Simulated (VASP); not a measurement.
# Rb3Ba (I4/mmm) in VASP: reference runs

Aim: a first look at Rb3Ba with PBE, on the cell as given and on a disturbed one.

All numbers are computed with VASP 6.6.1; they aren't measurements. Logs are shortened: lines on timing, memory, paths and dates and some standing lists are left out, and cuts for length are marked.

## Step 1: The structure

Symmetry: I4/mmm, No. 139, tetragonal system. The conventional cell has a = 6.743 Å, b = 6.743 Å, c = 14.743 Å, α = 90.00°, β = 90.00°, γ = 90.00°.

The cell comes from a database or a generator and needn't be the stable form of this composition.

## Step 2: Single point, PBE

File INCAR:

```
ALGO = Normal
EDIFF = 1E-7
ENCUT = 520
GGA = PE
ISIF = 2
ISMEAR = -1
LASPH = True
LCHARG = False
LREAL = False
LWAVE = False
NBANDS = 26
NELM = 80
PREC = Accurate
SIGMA = 0.05
```

File KPOINTS:

```
k-points
0
Gamma
  6 6 6
```

File POSCAR:

```
Rb3Ba
1.0
   -3.3714590000      3.3714590000      7.3713480000
    3.3714590000     -3.3714590000      7.3713480000
    3.3714590000      3.3714590000     -7.3713480000
Ba Rb
1 3
Direct
    0.0000000000      0.0000000000      0.0000000000
    0.5000000000      0.5000000000      0.0000000000
    0.2500000000      0.7500000000      0.5000000000
    0.7500000000      0.2500000000      0.5000000000
```

Potentials or basis: VASP PAW PBE potentials, release 64 (Ba_sv, Rb_sv).

Launch:

```sh
> cat potpaw_PBE.64/Ba_sv/POTCAR potpaw_PBE.64/Rb_sv/POTCAR > POTCAR
> mpirun -np 1 vasp_std > vasp.out
```

OUTCAR:

```text
EDIFF = 1E-7
   ENCUT = 520
   GGA = PE
   ISIF = 2
   ISMEAR = -1
   LASPH = True
   LREAL = False
   NELM = 80
   PREC = Accurate

 ion  position               nearest neighbor table
   1  0.000  0.000  0.000-   2 4.77   2 4.77   2 4.77   2 4.77   4 5.00   3 5.00   4 5.00   3 5.00
                             4 5.00   4 5.00   3 5.00   3 5.00
   2  0.500  0.500  0.000-   1 4.77   1 4.77   1 4.77   1 4.77   4 5.00   3 5.00   4 5.00   3 5.00
                             3 5.00   3 5.00   4 5.00   4 5.00
   3  0.250  0.750  0.500-   4 4.77   4 4.77   4 4.77   4 4.77   2 5.00   1 5.00   2 5.00   1 5.00
                             1 5.00   1 5.00   2 5.00   2 5.00
   4  0.750  0.250  0.500-   3 4.77   3 4.77   3 4.77   3 4.77   2 5.00   1 5.00   2 5.00   1 5.00
                             2 5.00   2 5.00   1 5.00   1 5.00

  LATTYP: Found a body centered tetragonal cell.
 ALAT       =     6.7429180000
 C/A-ratio  =     2.1863970465

  Lattice vectors:

 A1 = (  -3.3714590000,   3.3714590000,   7.3713480000)
 A2 = (   3.3714590000,  -3.3714590000,   7.3713480000)
 A3 = (   3.3714590000,   3.3714590000,  -7.3713480000)

Analysis of symmetry for initial positions (statically):
=====================================================================
 Subroutine PRICEL returns:
 Original cell was already a primitive cell.

 Routine SETGRP: Setting up the symmetry group for a
 body centered tetragonal supercell.

 Subroutine GETGRP returns: Found 16 space group operations
 (whereof 16 operations were pure point group operations)
 out of a pool of 16 trial point group operations.

The static configuration has the point symmetry D_4h.

Analysis of symmetry for dynamics (positions and initial velocities):
=====================================================================
 Subroutine PRICEL returns:
 Original cell was already a primitive cell.

 Routine SETGRP: Setting up the symmetry group for a
 body centered tetragonal supercell.

 Subroutine GETGRP returns: Found 16 space group operations
 (whereof 16 operations were pure point group operations)
 out of a pool of 16 trial point group operations.

The dynamic configuration has the point symmetry D_4h.

 Subroutine INISYM returns: Found 16 space group operations
 (whereof 16 operations are pure point group operations),
 and found     1 'primitive' translations

----------------------------------------------------------------------------------------

                                     Primitive cell

  volume of cell :     335.1527

  direct lattice vectors                    reciprocal lattice vectors
    -3.371459000  3.371459000  7.371348000     0.000000000  0.148303746  0.067830199
     3.371459000 -3.371459000  7.371348000     0.148303746  0.000000000  0.067830199
     3.371459000  3.371459000 -7.371348000     0.148303746  0.148303746  0.000000000

  length of vectors
     8.778965937  8.778965937  8.778965937     0.163079542  0.163079542  0.209733169

  position of ions in fractional coordinates (direct lattice)
     0.000000000  0.000000000  0.000000000
     0.500000000  0.500000000  0.000000000
     0.250000000  0.750000000  0.500000000
     0.750000000  0.250000000  0.500000000

  ion indices of the primitive-cell ions
   primitive index   ion index
                 1           1
                 2           2
                 3           3
                 4           4

----------------------------------------------------------------------------------------

 KPOINTS: k-points

Automatic generation of k-mesh.
 Grid dimensions read from file:
 generate k-points for:    6    6    6

 Generating k-lattice:

  Cartesian coordinates                     Fractional coordinates (reciprocal lattice)
     0.000000000  0.024717291  0.011305033     0.166666667  0.000000000  0.000000000
     0.024717291  0.000000000  0.011305033     0.000000000  0.166666667  0.000000000
     0.024717291  0.024717291  0.000000000     0.000000000  0.000000000  0.166666667

  Length of vectors
     0.027179924  0.027179924  0.034955528

  Shift w.r.t. Gamma in fractional coordinates (k-lattice)
     0.000000000  0.000000000  0.000000000

 Subroutine IBZKPT returns following result:
 ===========================================

 Found     30 irreducible k-points:

 Following reciprocal coordinates:
            Coordinates               Weight
  0.000000  0.000000  0.000000      1.000000
  0.166667 -0.000000  0.000000      8.000000
  0.333333 -0.000000  0.000000      8.000000
  0.500000 -0.000000  0.000000      4.000000
  0.166667  0.166667  0.000000      8.000000
  0.333333  0.166667  0.000000     16.000000
[... 16 lines left out ...]
 -0.333333 -0.333333  0.166667      8.000000
 -0.166667 -0.333333  0.166667      8.000000
 [... further k-points ...]
   k-points           NKPTS =     30   k-points in BZ     NKDIM =     30   number of bands    NBANDS=     26
   number of dos      NEDOS =    301   number of ions     NIONS =      4
   total plane-waves  NPLWV = 343000
   dimension x,y,z NGX =    70 NGY =   70 NGZ =   70
   dimension x,y,z NGXF=   140 NGYF=  140 NGZF=  140
   ions per type =               1   3
   NGX,Y,Z   is equivalent  to a cutoff of  13.26, 13.26, 13.26 a.u.
   NGXF,Y,Z  is equivalent  to a cutoff of  26.51, 26.51, 26.51 a.u.
 SYSTEM =  unknown system
   PREC   = accura    normal or accurate (medium, high low for compatibility)
   ISTART =      0    job   : 0-new  1-cont  2-samecut
   ICHARG =      2    charge: 1-file 2-atom 10-const
   ISPIN  =      1    spin polarized calculation?
   LNONCOLLINEAR =      F non collinear calculations
   LSORBIT =      F    spin-orbit coupling
   LASPH  =      T    aspherical Exc in radial PAW
   ENCUT  =  520.0 eV  38.22 Ry    6.18 a.u.  16.32 16.32 16.32*2*pi/ulx,y,z
   NELM   =     80;   NELMIN=  2; NELMDL= -5     # of ELM steps
   EDIFF  = 0.1E-06   stopping-criterion for ELM
   LREAL  =      F    real-space projection
   EDIFFG = 0.1E-05   stopping-criterion for IOM
   NSW    =      0    number of steps for IOM
   IBRION =     -1    ionic relax: 0-MD 1-quasi-New 2-CG
   NFREE  =      0    steps in history (QN), initial steepest desc. (CG)
   ISIF   =      2    stress and relaxation
   ISYM   =      2    0-nonsym 1-usesym 2-fastsym
   POTIM  = 0.5000    time-step for ionic-motion
   TEBEG  =    0.0;   TEEND  =   0.0 temperature during run
   PSTRESS=    0.0 pullay stress
   NELECT =      37.0000    total number of electrons
   NUPDOWN=      -1.0000    fix difference up-down
   EMIN   =  10.00;   EMAX   =-10.00  energy-range for DOS
   EFERMI =   0.00;   METHOD = LEGACY
   ISMEAR =    -1;   SIGMA  =   0.05  broadening in eV -4-tet -1-fermi 0-gaus
   EFERMI_NEDOS =   21; number of points for ismear=-14 and -15
   IALGO  =     38    algorithm
   IMIX   =      4    mixing-type and parameters
     AMIX     =   0.40;   BMIX     =  1.00
     AMIX_MAG =   1.60;   BMIX_MAG =  1.00
  volume/ion in A,a.u.               =      83.79       565.43
  Fermi-wavevector in a.u.,A,eV,Ry     =   0.785346  1.484089  8.391648  0.616769
  Thomas-Fermi vector in A             =   1.889664
   LORBIT       =      0    0 simple, 1 ext, 2 COOP (PROOUT), +10 PAW based schemes
   GGA     = PE    functional components
[... 5 lines left out ...]
 non-spin polarized calculation
  energy-cutoff  :      520.00
  volume of cell :      335.15
 maximum number of plane-waves:      9067
 NGX is ok and might be reduce to    70
   NGX = 33   NGY = 33   NGZ = 33

 number of electron      37.0000000 magnetization

 Free energy of the ion-electron system (eV)
  ---------------------------------------------------
  ext. energy  EPLUGINS =         0.00000000
  ---------------------------------------------------
  free energy    TOTEN  =        -4.19652379 eV

  energy without entropy =       -4.14622496  energy(sigma->0) =       -4.17137438

 E-fermi :   0.2960     XC(G=0):  -5.9066

 val. band max:        0.2947891436   @ k =   0.5000   0.5000   0.3333
 cond. band min:       0.3071230186   @ k =   0.5000   0.5000   0.5000
 fundamental gap:      0.0123338749
 Fermi energy:         0.2959985758

 k-point     1 :       0.0000    0.0000    0.0000
  band No.  band energies     occupation
      1     -29.7454      2.00000
      2     -28.2895      2.00000
      3     -28.2837      2.00000
      4     -28.2170      2.00000
      5     -14.8659      2.00000
      6     -14.8575      2.00000
[... 18 lines left out ...]
     25       1.9455      0.00000
     26       1.9455      0.00000

 k-point     2 :       0.1667   -0.0000    0.0000
  band No.  band energies     occupation
      1     -29.7454      2.00000
      2     -28.2891      2.00000
      3     -28.2840      2.00000
      4     -28.2170      2.00000
      5     -14.8658      2.00000
      6     -14.8578      2.00000
[... 18 lines left out ...]
     25       1.8215      0.00000
     26       1.9882      0.00000

 k-point     3 :       0.3333   -0.0000    0.0000
  band No.  band energies     occupation
      1     -29.7453      2.00000
      2     -28.2880      2.00000
      3     -28.2851      2.00000
      4     -28.2170      2.00000
      5     -14.8656      2.00000
      6     -14.8586      2.00000
[... 18 lines left out ...]
     25       2.0615      0.00000
     26       2.0926      0.00000

 k-point     4 :       0.5000   -0.0000    0.0000
  band No.  band energies     occupation
      1     -29.7453      2.00000
      2     -28.2865      2.00000
      3     -28.2865      2.00000
      4     -28.2170      2.00000
      5     -14.8655      2.00000
      6     -14.8589      2.00000
[... 18 lines left out ...]
     25       2.0828      0.00000
     26       2.0856      0.00000
[... 496 lines left out ...]
      1     -29.7453      2.00000
      2     -28.2880      2.00000
      3     -28.2851      2.00000
      4     -28.2170      2.00000
      5     -14.8655      2.00000
      6     -14.8586      2.00000
[... 18 lines left out ...]
     25       2.0612      0.00000
     26       2.2449      0.00000

 k-point    23 :      -0.3333   -0.3333    0.1667
  band No.  band energies     occupation
      1     -29.7453      2.00000
      2     -28.2887      2.00000
      3     -28.2844      2.00000
      4     -28.2170      2.00000
      5     -14.8655      2.00000
      6     -14.8580      2.00000
[... 18 lines left out ...]
     25       1.8715      0.00000
     26       2.3001      0.00000

 k-point    24 :      -0.1667   -0.3333    0.1667
  band No.  band energies     occupation
      1     -29.7454      2.00000
      2     -28.2890      2.00000
      3     -28.2840      2.00000
      4     -28.2170      2.00000
      5     -14.8656      2.00000
      6     -14.8579      2.00000
[... 18 lines left out ...]
     25       1.9949      0.00000
     26       2.0625      0.00000

 [... further k-points ...]

------------------------ aborting loop because EDIFF is reached ----------------------------------------

  FORCE on cell =-STRESS in cart. coord.  units (eV):
  Direction    XX          YY          ZZ          XY          YZ          ZX
  --------------------------------------------------------------------------------------
  -------------------------------------------------------------------------------------
  Total        0.0189225      0.0189225     -0.1103115      0.0000000     -0.0000000      0.0000000
  in kB        0.0904579      0.0904579     -0.5273377      0.0000000     -0.0000000      0.0000000
  external PRESSURE =      -0.1154740 kB  Pullay stress =       0.0000000 kB

 VOLUME and BASIS-vectors are now :
 -----------------------------------------------------------------------------
  energy-cutoff  :      520.00
  volume of cell :      335.15
      direct lattice vectors                 reciprocal lattice vectors
    -3.371459000  3.371459000  7.371348000     0.000000000  0.148303746  0.067830199
     3.371459000 -3.371459000  7.371348000     0.148303746  0.000000000  0.067830199
     3.371459000  3.371459000 -7.371348000     0.148303746  0.148303746  0.000000000

 POSITION                                       TOTAL-FORCE (eV/Angst)
 -----------------------------------------------------------------------------------
      0.00000      0.00000      0.00000        -0.000000     -0.000000     -0.000000
      0.00000      0.00000      7.37135        -0.000000     -0.000000     -0.000000
      3.37146     -0.00000      3.68567        -0.000000      0.000000     -0.000000
     -0.00000      3.37146      3.68567         0.000000     -0.000000      0.000000
 -----------------------------------------------------------------------------------
    total drift:                               -0.000000     -0.000000      0.000000

  FREE ENERGIE OF THE ION-ELECTRON SYSTEM (eV)
  ---------------------------------------------------
  free  energy   TOTEN  =        -4.1965237921 eV

  energy  without entropy=       -4.1462249609  energy(sigma->0) =       -4.17137438
```

Run time: 3.6 min. Hardware: 1 thread of Intel Xeon 6975P-C (Granite Rapids), shared host; peak memory 0.82 GiB.

What came out:

| Property | Result |
| --- | --- |
| Free energy | -4.1965 eV |
| Pressure | 0.0 GPa |
| Band gap on the k mesh | none (metal or under the smearing width) |

Spin-orbit coupling is left out, which matters for the levels of Ba.

## Step 3: Single point, PBE (atoms moved at random, drawn with an rms of 0.05 Å)

File INCAR:

```
  ALGO = Normal
  EDIFF = 1E-7
  ENCUT = 520
  GGA = PE
  ISIF = 2
  ISMEAR = -1
  LASPH = True
  LCHARG = True
  LELF = True
  LREAL = False
  LVHAR = True
  LWAVE = False
  NBANDS = 26
  NELM = 80
  PREC = Accurate
  SIGMA = 0.05
```

KPOINTS is that of step 2.

File POSCAR:

```
Rb3Ba
1.0
   -3.3714590000      3.3714590000      7.3713480000
    3.3714590000     -3.3714590000      7.3713480000
    3.3714590000      3.3714590000     -7.3713480000
Ba Rb
1 3
Direct
   -0.0010750000      0.0099840000      0.0022380000
    0.4999110000      0.5072160000      0.0055500000
    0.2465280000      0.7474440000      0.4998250000
    0.7468970000      0.2538180000      0.4963420000
```

Potentials or basis: VASP PAW PBE potentials, release 64 (Ba_sv, Rb_sv).

Launch:

```sh
> cat potpaw_PBE.64/Ba_sv/POTCAR potpaw_PBE.64/Rb_sv/POTCAR > POTCAR
> mpirun -np 1 vasp_std > vasp.out
```

It took 15 min on 1 thread of Intel Xeon 6975P-C (Granite Rapids), shared host; peak memory 1.3 GiB.

The run converged. Its results:

* Free energy: -4.1943 eV
* Pressure: 0.0 GPa
* Largest force: 0.040 eV/Å
* Band gap on the k mesh: none (metal or under the smearing width)

Forces in eV/Å, atoms in the order of the input:
```
Ba  -0.011  0.013 -0.032
Rb  -0.005 -0.014 -0.009
Rb   0.012 -0.012  0.036
Rb   0.004  0.013  0.005
```

Levels at points of the mesh, in eV from the Fermi level:
| k point | band 16 | band 17 | band 18 | band 19 | band 20 | band 21 | band 22 | band 23 |
| --- | --- | --- | --- | --- | --- | --- | --- | --- |
| (0.00, 0.00, 0.00) | -12.60 | -2.19 | 0.00 | 0.26 | 0.81 | 0.81 | 0.88 | 1.00 |
| (0.50, 0.00, 0.00) | -12.60 | -1.15 | -0.82 | 0.10 | 0.42 | 0.61 | 0.86 | 0.95 |
| (0.00, 0.50, 0.00) | -12.60 | -1.14 | -0.83 | 0.09 | 0.43 | 0.63 | 0.87 | 0.95 |
| (0.00, 0.50, 0.50) | -12.60 | -1.15 | -0.82 | 0.10 | 0.42 | 0.62 | 0.86 | 0.95 |
| (0.50, 0.00, 0.50) | -12.60 | -1.14 | -0.83 | 0.09 | 0.43 | 0.63 | 0.86 | 0.95 |
| (0.50, 0.50, 0.00) | -12.59 | -0.51 | -0.22 | -0.20 | -0.18 | 0.62 | 0.69 | 0.75 |
| (0.00, 0.00, 0.50) | -12.59 | -0.51 | -0.22 | -0.20 | -0.18 | 0.62 | 0.69 | 0.75 |
| (0.50, 0.50, 0.50) | -12.60 | -1.50 | -1.15 | 0.01 | 0.33 | 0.79 | 0.80 | 0.99 |
